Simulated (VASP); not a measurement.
# LiPb (R-3m) in VASP: further runs, part 2 of 2

VASP 6.6.1. Earlier steps stand in the parts before.

### 6 Single point, PBEsol

Input file INCAR:

```
ALGO = Fast
EDIFF = 1E-6
ENCUT = 520
GGA = PS
ISIF = 2
ISMEAR = 0
LASPH = T
LCHARG = F
LREAL = F
LWAVE = F
NBANDS = 16
NELM = 60
PREC = Accurate
SIGMA = 0.15
```

Input file KPOINTS:

```
k-points
0
Gamma
  15 15 15
```

Input file POSCAR:

```
LiPb
1.0
    2.4532755034      1.4163992723      2.1308650759
   -2.4532755034      1.4163992723      2.1308650759
    0.0000000000     -2.8327985446      2.1308650759
Li Pb
1 1
Direct
    0.5000000000      0.5000000000      0.5000000000
    0.0000000000      0.0000000000      0.0000000000
```

Potentials or basis: VASP PAW PBE potentials, release 64 (Li_sv, Pb_d).

Command:

```bash
cat potpaw_PBE.64/Li_sv/POTCAR potpaw_PBE.64/Pb_d/POTCAR > POTCAR
mpirun -np 1 vasp_std > vasp.out
```

OUTCAR:

```text
EDIFF = 1E-6
   ENCUT = 520
   GGA = PS
   ISIF = 2
   ISMEAR = 0
   LASPH = T
   LREAL = F
   NELM = 60
   PREC = Accurate

 ion  position               nearest neighbor table
   1  0.500  0.500  0.500-   2 3.03   2 3.03   2 3.03   2 3.03   2 3.03   2 3.03   2 3.20   2 3.20

   2  0.000  0.000  0.000-   1 3.03   1 3.03   1 3.03   1 3.03   1 3.03   1 3.03   1 3.20   1 3.20

  LATTYP: Found a trigonal (rhomboedric) cell.
 ALAT       =     3.5447614258
 COS(alpha) =     0.0420372585

  Lattice vectors:

 A1 = (   2.4532755034,   1.4163992723,   2.1308650759)
 A2 = (  -2.4532755034,   1.4163992723,   2.1308650759)
 A3 = (   0.0000000000,  -2.8327985446,   2.1308650759)

Analysis of symmetry for initial positions (statically):
=====================================================================
 Subroutine PRICEL returns:
 Original cell was already a primitive cell.

 Routine SETGRP: Setting up the symmetry group for a
 trigonal (rhombohedral) supercell.

 Subroutine GETGRP returns: Found 12 space group operations
 (whereof 12 operations were pure point group operations)
 out of a pool of 12 trial point group operations.

The static configuration has the point symmetry D_3d.

Analysis of symmetry for dynamics (positions and initial velocities):
=====================================================================
 Subroutine PRICEL returns:
 Original cell was already a primitive cell.

 Routine SETGRP: Setting up the symmetry group for a
 trigonal (rhombohedral) supercell.

 Subroutine GETGRP returns: Found 12 space group operations
 (whereof 12 operations were pure point group operations)
 out of a pool of 12 trial point group operations.

The dynamic configuration has the point symmetry D_3d.

 Subroutine INISYM returns: Found 12 space group operations
 (whereof 12 operations are pure point group operations),
 and found     1 'primitive' translations

[... 112 lines left out ...]
   IMIX   =      4    mixing-type and parameters
     AMIX     =   0.40;   BMIX     =  1.00
     AMIX_MAG =   1.60;   BMIX_MAG =  1.00
  volume/ion in A,a.u.               =      22.21       149.90
  Fermi-wavevector in a.u.,A,eV,Ry     =   1.188533  2.246002 19.219749  1.412612
  Thomas-Fermi vector in A             =   2.324661
   LORBIT       =      0    0 simple, 1 ext, 2 COOP (PROOUT), +10 PAW based schemes
   GGA     = PS    functional components
   LHFCALC =     F    Hartree Fock is set to
   AEXX    =    0.0000 exact exchange contribution
   IVDW    =     0    specifies the selected vdW correction
   LEPSILON=     F    determine dielectric tensor
   LRPA    =     F    only Hartree local field effects (RPA)
 non-spin polarized calculation
 RMM-DIIS sequential band-by-band and
 Gauss-broadening in eV      SIGMA  =   0.15
  energy-cutoff  :      520.00
  volume of cell :       44.43
 maximum number of plane-waves:      1217
   NGX = 13   NGY = 13   NGZ = 13

 number of electron      17.0000022 magnetization

 Free energy of the ion-electron system (eV)
  ---------------------------------------------------
  ext. energy  EPLUGINS =         0.00000000
  ---------------------------------------------------
  free energy    TOTEN  =        -6.54383479 eV

  energy without entropy =       -6.53593845  energy(sigma->0) =       -6.53988662

 E-fermi :   5.3215     XC(G=0):  -9.5557

 val. band max:        5.3151525530   @ k =   0.2667   0.2667   0.2667
 cond. band min:       5.3465785954   @ k =   0.4667   0.4667   0.4000
 fundamental gap:      0.0314260424
 Fermi energy:         5.3215393531

 k-point     1 :       0.0000    0.0000    0.0000
  band No.  band energies     occupation
      1     -40.5978      2.00000
      2     -11.4302      2.00000
      3     -11.4302      2.00000
      4     -11.1914      2.00000
      5     -11.1914      2.00000
      6     -11.1849      2.00000
[... 433 lines left out ...]
      3     -11.3390      2.00000
      4     -11.2312      2.00000
      5     -11.2136      2.00000
      6     -11.1989      2.00000
[... 8 lines left out ...]
     15      15.9952      0.00000
     16      16.8284      0.00000

 [... further k-points ...]

------------------------ aborting loop because EDIFF is reached ----------------------------------------

  FORCE on cell =-STRESS in cart. coord.  units (eV):
  Direction    XX          YY          ZZ          XY          YZ          ZX
  --------------------------------------------------------------------------------------
  -------------------------------------------------------------------------------------
  Total       -0.0957521     -0.0957521     -0.5917548     -0.0000000     -0.0000000      0.0000000
  in kB       -3.4531840     -3.4531840    -21.3409206     -0.0000000     -0.0000000      0.0000000
  external PRESSURE =      -9.4157628 kB  Pullay stress =       0.0000000 kB

 VOLUME and BASIS-vectors are now :
 -----------------------------------------------------------------------------
  energy-cutoff  :      520.00
  volume of cell :       44.43
      direct lattice vectors                 reciprocal lattice vectors
     2.453275503  1.416399272  2.130865076     0.203809152  0.117669269  0.156430990
    -2.453275503  1.416399272  2.130865076    -0.203809152  0.117669269  0.156430990
     0.000000000 -2.832798545  2.130865076     0.000000000 -0.235338538  0.156430990

 POSITION                                       TOTAL-FORCE (eV/Angst)
 -----------------------------------------------------------------------------------
      0.00000      0.00000      3.19630         0.000000      0.000000     -0.000000
      0.00000      0.00000      0.00000        -0.000000     -0.000000      0.000000
 -----------------------------------------------------------------------------------
    total drift:                               -0.000000     -0.000000      0.000000

  FREE ENERGIE OF THE ION-ELECTRON SYSTEM (eV)
  ---------------------------------------------------
  free  energy   TOTEN  =        -6.5438347876 eV

  energy  without entropy=       -6.5359384531  energy(sigma->0) =       -6.53988662
```

It took 4.3 min on 1 thread of Intel Xeon 6975P-C (Granite Rapids), shared host; peak memory 0.33 GiB.

What came out:

| Quantity | Value |
| --- | --- |
| Free energy | -6.5438 eV |
| Band gap on the k mesh | zero (an odd number of electrons rules out a gap without spin polarisation) |

Levels at points of the mesh, in eV from the Fermi level:
```tsv
k point	band 7	band 8	band 9	band 10	band 11	band 12
(0.00, 0.00, 0.00)	-10.43	2.21	2.21	2.63	5.51	6.52
```

Caveat: the cutoff is under 1.25 times the usual one of these potentials, so pressure, stress and relaxed cells hold a basis-set (Pulay) error; the PAW data sets were made with another functional, which shifts forces and pressure a little; spin-orbit coupling is left out, which moves the levels of the heavy elements.

### 7 Summary

| cell | gap on the mesh (eV) |
| --- | --- |
| a = 3.559 Å, angles 95.4°, 2 atoms | none |
| a = 3.573 Å, angles 82.1°, 2 atoms | none |
| a = 3.546 Å, angles 92.6°, 2 atoms | none |
| a = 3.551 Å, angles 85.7°, 2 atoms | none |
| a = 3.545 Å, angles 87.6°, 2 atoms | none |

Alike in all rows: task single point; level PBEsol; potentials or basis VASP PAW PBE potentials, release 64 (Li_sv, Pb_d); no spin polarisation; k mesh 15 × 15 × 15; cutoff (eV) 520; smearing gaussian 0.15 eV.

Caveats: the cutoff is under 1.25 times the usual one of these potentials, so pressure, stress and relaxed cells hold a basis-set (Pulay) error; the PAW data sets were made with another functional, which shifts forces and pressure a little; spin-orbit coupling is left out, which moves the levels of the heavy elements.

Total energies depend on the potentials used, so only differences within one code and one set of settings carry meaning.

The gap in the log of VASP goes by the Fermi energy; the results here count the filled bands.